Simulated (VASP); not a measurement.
# SiC with PBE: from relaxation to properties, part 3 of 6

What structure does SiC take at this level, and what are its properties? The start is a cell from a database of measured crystal structures.

VASP 6.6.1; PBE; plane waves and PAW (Si, C).

So far, gap on the k-mesh (eV): step 2 (full relaxation (PBE)) 1.78.

## (5) Band structure (PBE)

The mesh alone shows little of the dispersion and can miss band extrema, so KPOINTS_OPT adds a path through the symmetry points after the self-consistent cycle.

File INCAR:

```
SYSTEM = SiC
PREC = Accurate
ENCUT = 520
EDIFF = 1E-06
NELM = 100
ISMEAR = 0
SIGMA = 0.05
LREAL = .FALSE.
ALGO = Normal
GGA = PE
NBANDS = 68
LORBIT = 11
LWAVE = .FALSE.
LCHARG = .FALSE.
KPAR = 8
```

File POSCAR:

```
SiC
1.0
    3.0951883398      0.0000000000      0.0000000000
   -1.5475941699      2.6805117318      0.0000000000
    0.0000000000      0.0000000000     20.2424600926
Si C
8 8
Direct
    0.3333333333      0.6666666667      0.2501058413
    0.6666666667      0.3333333333      0.7501058413
    0.3333333333      0.6666666667      0.6250128476
    0.6666666667      0.3333333333      0.1250128476
    0.0000000000      0.0000000000      0.0000970167
    0.0000000000      0.0000000000      0.5000970167
    0.3333333333      0.6666666667      0.8751755169
    0.6666666667      0.3333333333      0.3751755169
    0.3333333333      0.6666666667      0.9688982207
    0.6666666667      0.3333333333      0.4688982207
    0.0000000000      0.0000000000      0.0938727303
    0.0000000000      0.0000000000      0.5938727303
    0.3333333333      0.6666666667      0.3441112040
    0.6666666667      0.3333333333      0.8441112040
    0.3333333333      0.6666666667      0.7187266224
    0.6666666667      0.3333333333      0.2187266224
```

File KPOINTS:

```
Automatic mesh
0
Gamma
8 8 2
0 0 0
```

File KPOINTS_OPT:

```
Line mode
12
Line-mode
Reciprocal
  0.00000000   0.00000000   0.00000000 GAMMA
  0.50000000   0.00000000   0.00000000 M

  0.50000000   0.00000000   0.00000000 M
  0.33333333   0.33333333   0.00000000 K

  0.33333333   0.33333333   0.00000000 K
  0.00000000   0.00000000   0.00000000 GAMMA

  0.00000000   0.00000000   0.00000000 GAMMA
  0.00000000   0.00000000   0.50000000 A

  0.00000000   0.00000000   0.50000000 A
  0.50000000   0.00000000   0.50000000 L

  0.50000000   0.00000000   0.50000000 L
  0.33333333   0.33333333   0.50000000 H

  0.33333333   0.33333333   0.50000000 H
  0.00000000   0.00000000   0.50000000 A

  0.50000000   0.00000000   0.50000000 L
  0.50000000   0.00000000   0.00000000 M

  0.33333333   0.33333333   0.00000000 K
  0.33333333   0.33333333   0.50000000 H
```

The projector-augmented-wave data sets are Si and C (PBE family, release 64).

Started as:

```sh
> mpirun -np 8 vasp_std
```

Output:

```text
[... set-up lines as in an earlier step ...]
 entering main loop
       N       E                     dE             d eps       ncg     rms          rms(c)
DAV:   1     0.130600068410E+03    0.13060E+03   -0.27483E+04  2720   0.844E+02
DAV:   2    -0.120907514899E+03   -0.25151E+03   -0.23449E+03  3328   0.172E+02
DAV:   3    -0.134870469957E+03   -0.13963E+02   -0.13788E+02  3488   0.347E+01
DAV:   4    -0.135010486194E+03   -0.14002E+00   -0.13984E+00  3368   0.403E+00
DAV:   5    -0.135011833706E+03   -0.13475E-02   -0.13471E-02  3400   0.392E-01    0.245E+01
DAV:   6    -0.120748570919E+03    0.14263E+02   -0.21862E+01  3220   0.146E+01    0.112E+01
DAV:   7    -0.120569872872E+03    0.17870E+00   -0.48763E+00  3408   0.621E+00    0.478E+00
DAV:   8    -0.120499352892E+03    0.70520E-01   -0.20029E-01  3232   0.135E+00    0.175E+00
DAV:   9    -0.120490078139E+03    0.92748E-02   -0.36711E-02  3240   0.668E-01    0.222E-01
DAV:  10    -0.120491210649E+03   -0.11325E-02   -0.37817E-03  3432   0.170E-01    0.115E-01
DAV:  11    -0.120491489829E+03   -0.27918E-03   -0.41799E-04  3064   0.722E-02    0.391E-02
DAV:  12    -0.120491488725E+03    0.11041E-05   -0.30065E-05  3172   0.172E-02    0.165E-02
DAV:  13    -0.120491491422E+03   -0.26963E-05   -0.34778E-06  3256   0.594E-03    0.394E-03
DAV:  14    -0.120491491433E+03   -0.11769E-07   -0.95622E-07  1876   0.289E-03
   1 F= -.12049149E+03 E0= -.12049149E+03  d E =-.219910E-19
 Start KPOINTS_OPT (optional k-point list driver)
k-point batch [1-20\108]
       N       E                     dE             ncg
DAV:   1     0.775854847896E+04   -0.25801E+05     2720
DAV:   2     0.307371099313E+04   -0.46848E+04     3292
DAV:   3     0.281977806470E+04   -0.25393E+03     3400
DAV:   4     0.281731307357E+04   -0.24650E+01     3392
DAV:   5     0.281728827428E+04   -0.24799E-01     3352
DAV:   6     0.281728792435E+04   -0.34993E-03     3448
DAV:   7     0.281728791868E+04   -0.56671E-05     3088
DAV:   8     0.281728791849E+04   -0.19663E-06     2664
[...]
k-point batch [101-108\108]
       N       E                     dE             ncg
DAV:   1     0.337398313898E+05   -0.19307E+05     1088
DAV:   2     0.320618886772E+05   -0.16779E+04     1288
DAV:   3     0.319850943466E+05   -0.76794E+02     1472
DAV:   4     0.319843843266E+05   -0.71002E+00     1448
DAV:   5     0.319843777757E+05   -0.65509E-02     1400
DAV:   6     0.319843776969E+05   -0.78769E-04     1472
DAV:   7     0.319843776959E+05   -0.97662E-06     1176
```

Run time: 1.7 min. Hardware: 8 MPI ranks of AMD EPYC 9R14 (Zen 4), shared host; peak memory 4.2 GiB; 13 min of CPU time.

OUTCAR, selected parts (step 5):

```text
   k-points           NKPTS =     20   k-points in BZ     NKDIM =     20   number of bands    NBANDS=     68

   NELECT =      64.0000    total number of electrons

 E-fermi :   8.2879

 k-point     1 :       0.0000    0.0000    0.0000
  band No.  band energies     occupation
    ...
     28       7.8052      2.00000
     29       7.8052      2.00000
     30       7.9519      2.00000
     31       7.9815      2.00000
     32       7.9815      2.00000
     33      13.0674      0.00000
     34      13.1319      0.00000
     35      13.4578      0.00000
     36      13.7207      0.00000
     37      13.9167      0.00000
    ...

  Total        0.0103100      0.0103100     -0.0055317      0.0000000      0.0000000      0.0000000
  in kB        0.0983563      0.0983563     -0.0527718      0.0000000      0.0000000      0.0000000
  external PRESSURE =       0.0479803 kB  Pullay stress =       0.0000000 kB

 POSITION                                       TOTAL-FORCE (eV/Angst)
 -----------------------------------------------------------------------------------
     -0.00000      1.78701      5.06276         0.000000      0.000000     -0.002592
      1.54759      0.89350     15.18399        -0.000000     -0.000000     -0.002592
     -0.00000      1.78701     12.65180        -0.000000      0.000000     -0.007732
      1.54759      0.89350      2.53057        -0.000000     -0.000000     -0.007732
      0.00000      0.00000      0.00196        -0.000000     -0.000000     -0.002996
      0.00000      0.00000     10.12319         0.000000      0.000000     -0.002996
     -0.00000      1.78701     17.71571        -0.000000      0.000000     -0.000240
      1.54759      0.89350      7.59448         0.000000     -0.000000     -0.000240
     -0.00000      1.78701     19.61288        -0.000000      0.000000      0.009768
      1.54759      0.89350      9.49165         0.000000     -0.000000      0.009768
      0.00000      0.00000      1.90021        -0.000000      0.000000     -0.003156
      0.00000      0.00000     12.02145        -0.000000     -0.000000     -0.003156
     -0.00000      1.78701      6.96566        -0.000000     -0.000000     -0.000313
      1.54759      0.89350     17.08689         0.000000     -0.000000     -0.000313
     -0.00000      1.78701     14.54879         0.000000     -0.000000      0.007261
      1.54759      0.89350      4.42756         0.000000      0.000000      0.007261
 -----------------------------------------------------------------------------------
    total drift:                               -0.000000     -0.000000      0.000916

  FREE ENERGIE OF THE ION-ELECTRON SYSTEM (eV)
  ---------------------------------------------------
  free  energy   TOTEN  =      -120.4914914334 eV

  energy  without entropy=     -120.4914914334  energy(sigma->0) =     -120.49149143

[... 9 parts as in an earlier step ...]

[... 7 further parts left out ...]
```

Numbers from this step:

```yaml
bands: 68
fermi_energy: 8.288 eV
pressure: 0.004798 GPa
least_gap_on_mesh_and_path: 1.775 eV
least_direct_gap_on_mesh_and_path: 2.860 eV
```

Electronic bands along the path, in eV, zero at the valence-band top; v1 is the highest filled band, c1 the lowest empty one:

| point | v4 | v3 | v2 | v1 | c1 | c2 | c3 | c4 |
| --- | --- | --- | --- | --- | --- | --- | --- | --- |
| Γ | -0.18 | -0.03 | 0.00 | 0.00 | 5.09 | 5.15 | 5.48 | 5.74 |
| 0.45 of the way | -0.80 | -0.77 | -0.55 | -0.44 | 3.90 | 4.07 | 4.24 | 4.68 |
| M | -1.53 | -1.49 | -1.40 | -1.08 | 1.77 | 1.96 | 2.84 | 3.10 |
| 0.45 of the way | -2.29 | -1.97 | -1.72 | -1.50 | 2.68 | 3.10 | 3.86 | 4.24 |
| K | -2.46 | -2.40 | -2.14 | -2.14 | 3.27 | 4.00 | 4.08 | 4.08 |
| 0.45 of the way | -1.91 | -1.49 | -1.00 | -0.75 | 4.37 | 4.58 | 4.74 | 4.88 |
| Γ | -0.18 | -0.03 | 0.00 | 0.00 | 5.09 | 5.15 | 5.48 | 5.74 |
| 0.55 of the way | -0.11 | -0.11 | -0.02 | -0.02 | 5.09 | 5.14 | 5.51 | 5.67 |
| A | -0.05 | -0.05 | -0.05 | -0.05 | 5.11 | 5.11 | 5.58 | 5.58 |
| 0.55 of the way | -0.95 | -0.95 | -0.71 | -0.71 | 3.38 | 3.38 | 4.00 | 4.00 |
| L | -1.62 | -1.62 | -1.20 | -1.20 | 1.90 | 1.90 | 2.89 | 2.89 |
| 0.45 of the way | -2.08 | -2.08 | -1.61 | -1.61 | 2.84 | 2.84 | 4.14 | 4.14 |
| H | -2.59 | -2.59 | -2.00 | -2.00 | 3.58 | 3.58 | 3.92 | 3.92 |
| 0.45 of the way | -1.76 | -1.76 | -0.86 | -0.86 | 4.58 | 4.58 | 4.67 | 4.67 |
| A | -0.05 | -0.05 | -0.05 | -0.05 | 5.11 | 5.11 | 5.58 | 5.58 |
| jump to L | -1.62 | -1.62 | -1.20 | -1.20 | 1.90 | 1.90 | 2.89 | 2.89 |
| 0.45 of the way | -1.72 | -1.47 | -1.32 | -1.12 | 1.82 | 1.95 | 2.85 | 3.00 |
| M | -1.53 | -1.49 | -1.40 | -1.08 | 1.77 | 1.96 | 2.84 | 3.10 |
| jump to K | -2.46 | -2.40 | -2.14 | -2.14 | 3.27 | 4.00 | 4.08 | 4.08 |
| 0.55 of the way | -2.64 | -2.46 | -2.05 | -2.05 | 3.37 | 3.83 | 3.97 | 3.97 |
| H | -2.59 | -2.59 | -2.00 | -2.00 | 3.58 | 3.58 | 3.92 | 3.92 |

Of the projections kept (Si, C), the largest for each band there; the rest of the weight can lie on other orbitals:

| point | v4 | v3 | v2 | v1 | c1 | c2 | c3 | c4 |
| --- | --- | --- | --- | --- | --- | --- | --- | --- |
| Γ | C 0.86 | C 0.89 | C 0.90 | C 0.90 | Si 0.59 | Si 0.60 | Si 0.59 | Si 0.61 |
| M | C 0.69 | C 0.69 | C 0.70 | C 0.73 | C 0.53 | Si 0.54 | Si 0.67 | C 0.57 |
| K | C 0.62 | C 0.63 | C 0.63 | C 0.63 | Si 0.61 | C 0.63 | C 0.51 | C 0.51 |
| Γ | C 0.86 | C 0.89 | C 0.90 | C 0.90 | Si 0.59 | Si 0.60 | Si 0.59 | Si 0.61 |
| A | C 0.88 | C 0.88 | C 0.88 | C 0.88 | Si 0.59 | Si 0.59 | Si 0.60 | Si 0.60 |
| L | C 0.69 | C 0.69 | C 0.72 | C 0.72 | C 0.52 | C 0.52 | Si 0.60 | Si 0.60 |

The path finds the gap of the mesh within 0.02 eV, so the mesh comes close to both band edges.

## (6) Total and projected DOS (PBE)

A density of states needs more k-points than a total energy; ISMEAR = -5 takes tetrahedra, and LORBIT projects the states on the PAW spheres. The mesh is finer than in the run before.

Edit INCAR of step 5 so:

```diff
@@ -5,3 +5,3 @@
 NELM = 100
-ISMEAR = 0
+ISMEAR = -5
 SIGMA = 0.05
@@ -15 +15,2 @@
 KPAR = 8
+NEDOS = 2001
```

POSCAR is that of step 5.

File KPOINTS:

```
Automatic mesh
0
Gamma
12 12 2
0 0 0
```

Started as:

```sh
> mpirun -np 8 vasp_std
```

Output:

```text
[... set-up lines as in an earlier step ...]
 entering main loop
       N       E                     dE             d eps       ncg     rms          rms(c)
DAV:   1     0.129718784787E+03    0.12972E+03   -0.27466E+04  5168   0.842E+02
DAV:   2    -0.121115610634E+03   -0.25083E+03   -0.23449E+03  6256   0.173E+02
DAV:   3    -0.134874705116E+03   -0.13759E+02   -0.13587E+02  6600   0.345E+01
DAV:   4    -0.135011367626E+03   -0.13666E+00   -0.13649E+00  6400   0.403E+00
DAV:   5    -0.135012678820E+03   -0.13112E-02   -0.13109E-02  6552   0.389E-01    0.245E+01
DAV:   6    -0.120753410337E+03    0.14259E+02   -0.21806E+01  6096   0.146E+01    0.112E+01
DAV:   7    -0.120574446317E+03    0.17896E+00   -0.48563E+00  6520   0.621E+00    0.478E+00
DAV:   8    -0.120503951869E+03    0.70494E-01   -0.19932E-01  6164   0.135E+00    0.175E+00
DAV:   9    -0.120494748116E+03    0.92038E-02   -0.36435E-02  6120   0.666E-01    0.222E-01
DAV:  10    -0.120495880681E+03   -0.11326E-02   -0.37996E-03  6612   0.170E-01    0.115E-01
DAV:  11    -0.120496156889E+03   -0.27621E-03   -0.41761E-04  5908   0.720E-02    0.392E-02
DAV:  12    -0.120496155712E+03    0.11769E-05   -0.29802E-05  6072   0.172E-02    0.163E-02
DAV:  13    -0.120496158438E+03   -0.27260E-05   -0.35788E-06  6236   0.600E-03    0.408E-03
DAV:  14    -0.120496158450E+03   -0.11880E-07   -0.86029E-07  3676   0.276E-03
   1 F= -.12049616E+03 E0= -.12049616E+03  d E =0.000000E+00
```

Wall time 55 s (8 MPI ranks); peak memory 4 GiB; 6.3 min of CPU time.

From OUTCAR (step 6):

```text
   k-points           NKPTS =     38   k-points in BZ     NKDIM =     38   number of bands    NBANDS=     68

   NELECT =      64.0000    total number of electrons

 E-fermi :   7.9882

 k-point     1 :       0.0000    0.0000    0.0000
  band No.  band energies     occupation
    ...
     28       7.8046      2.00000
     29       7.8046      2.00000
     30       7.9514      2.00000
     31       7.9809      2.00000
     32       7.9809      2.00000
     33      13.0672      0.00000
     34      13.1317      0.00000
     35      13.4575      0.00000
     36      13.7204      0.00000
     37      13.9163      0.00000
    ...

  Total        0.0004537      0.0004537      0.0068786     -0.0000000      0.0000000      0.0000000
  in kB        0.0043282      0.0043282      0.0656206     -0.0000000      0.0000000      0.0000000
  external PRESSURE =       0.0247590 kB  Pullay stress =       0.0000000 kB

 POSITION                                       TOTAL-FORCE (eV/Angst)
 -----------------------------------------------------------------------------------
     -0.00000      1.78701      5.06276        -0.000000     -0.000000     -0.002027
      1.54759      0.89350     15.18399         0.000000      0.000000     -0.002027
     -0.00000      1.78701     12.65180         0.000000      0.000000     -0.007230
      1.54759      0.89350      2.53057        -0.000000     -0.000000     -0.007230
      0.00000      0.00000      0.00196        -0.000000      0.000000     -0.002342
      0.00000      0.00000     10.12319         0.000000     -0.000000     -0.002342
     -0.00000      1.78701     17.71571        -0.000000      0.000000      0.000428
      1.54759      0.89350      7.59448         0.000000     -0.000000      0.000428
     -0.00000      1.78701     19.61288         0.000000      0.000000      0.009200
      1.54759      0.89350      9.49165        -0.000000      0.000000      0.009200
      0.00000      0.00000      1.90021         0.000000      0.000000     -0.003705
      0.00000      0.00000     12.02145         0.000000      0.000000     -0.003705
     -0.00000      1.78701      6.96566         0.000000     -0.000000     -0.001089
      1.54759      0.89350     17.08689        -0.000000      0.000000     -0.001089
     -0.00000      1.78701     14.54879         0.000000     -0.000000      0.006764
      1.54759      0.89350      4.42756        -0.000000      0.000000      0.006764
 -----------------------------------------------------------------------------------
    total drift:                               -0.000000     -0.000000      0.000934

  FREE ENERGIE OF THE ION-ELECTRON SYSTEM (eV)
  ---------------------------------------------------
  free  energy   TOTEN  =      -120.4961584500 eV

  energy  without entropy=     -120.4961584500  energy(sigma->0) =     -120.49615845

[... 7 parts as in an earlier step ...]

[... 9 further parts left out ...]
```

Numbers from this step:

```
irreducible k-points : 38
free energy (TOTEN)  : -120.4962 eV
Fermi energy         : 7.988 eV
pressure             : 0.002476 GPa
```

The density of states has structure finer than the step of the table below, so its rows give means over 0.5 eV, whole bins alone (the curve runs from -12.0 to 4.60 eV). Peaks (eV: height): total -10.43: 7.03, -7.26: 10.0, -2.80: 11.7, -2.15: 9.89; C p -7.26: 1.74, -2.80: 3.58, -1.50: 3.60; Si p -10.43: 0.801, -7.26: 0.618, -2.80: 2.08, -2.15: 1.71; Si s -7.26: 2.59; C s -10.43: 2.96, -6.70: 0.422.

States under -12.0 eV and over 4.6 eV are left out. Density of states against energy, zero at the valence-band top; means over each step; values in states/eV/cell:

| energy (eV) | total | C p | Si p | Si s | C s |
| --- | --- | --- | --- | --- | --- |
| -11.5 | 5.00 | 0.0637 | 0.357 | 0.605 | 1.72 |
| -11.0 | 4.68 | 0.0499 | 0.409 | 0.400 | 1.75 |
| -10.5 | 5.08 | 0.0280 | 0.551 | 0.180 | 2.11 |
| -10.0 | 0.155 | 3.7e-4 | 0.0178 | 0.00224 | 0.0679 |
| -9.5 | 0 | 0 | 0 | 0 | 0 |
| -9.0 | 0 | 0 | 0 | 0 | 0 |
| -8.5 | 0.191 | 0.0311 | 0.0188 | 0.0356 | 0.00444 |
| -8.0 | 2.23 | 0.369 | 0.202 | 0.448 | 0.0608 |
| -7.5 | 6.01 | 1.03 | 0.424 | 1.44 | 0.200 |
| -7.0 | 6.89 | 1.19 | 0.461 | 1.65 | 0.363 |
| -6.5 | 4.59 | 0.809 | 0.393 | 0.841 | 0.382 |
| -6.0 | 3.09 | 0.570 | 0.318 | 0.419 | 0.287 |
| -5.5 | 3.35 | 0.682 | 0.437 | 0.298 | 0.231 |
| -5.0 | 5.46 | 1.22 | 0.816 | 0.347 | 0.239 |
| -4.5 | 5.63 | 1.34 | 0.868 | 0.335 | 0.210 |
| -4.0 | 6.09 | 1.55 | 0.987 | 0.301 | 0.184 |
| -3.5 | 7.52 | 2.07 | 1.29 | 0.281 | 0.166 |
| -3.0 | 8.22 | 2.45 | 1.44 | 0.223 | 0.142 |
| -2.5 | 8.37 | 2.68 | 1.45 | 0.174 | 0.113 |
| -2.0 | 9.24 | 3.19 | 1.56 | 0.124 | 0.0894 |
| -1.5 | 9.14 | 3.42 | 1.42 | 0.0817 | 0.0662 |
| -1.0 | 6.12 | 2.46 | 0.835 | 0.0343 | 0.0299 |
| -0.5 | 3.48 | 1.51 | 0.364 | 0.0112 | 0.0141 |
| 0.0 | 0.675 | 0.311 | 0.0511 | 2.9e-4 | 4.2e-4 |
| 0.5 | 0 | 0 | 0 | 0 | 0 |
| 1.0 | 0 | 0 | 0 | 0 | 0 |
| 1.5 | 0 | 0 | 0 | 0 | 0 |
| 2.0 | 0.471 | 0.0196 | 0.0451 | 0.00619 | 0.0361 |
| 2.5 | 1.09 | 0.0585 | 0.106 | 0.0201 | 0.0748 |
| 3.0 | 1.80 | 0.116 | 0.171 | 0.0617 | 0.103 |
| 3.5 | 3.24 | 0.239 | 0.303 | 0.134 | 0.156 |
| 4.0 | 3.45 | 0.306 | 0.332 | 0.162 | 0.139 |

The gap on this mesh is 1.78 eV. In the top eV of the valence band the largest shares in the PAW spheres are C p 43 % and Si p 11 %. The rest lies in smaller channels or between the spheres.

(Part 3 of 6 ends here.)

[Lines on the potential files, build, host, timing and source positions are cut from VASP's logs without a mark.]

[Logs are printed without paths, hosts, clocks, repeated set-up lines and the standing remarks that a program may print on its own settings, such as how far it seeks lower states.]

[Hosts, paths, dates, database ids (printed as entryN), source tags and the programs' standing remarks are cut or masked in the printed files.]

[A measured line is paired with the nearest computed mode of its activity, which favours agreement.]

[In band tables of VASP the shares of atoms and orbitals are scaled to a sum of 1 inside the atoms' spheres.]
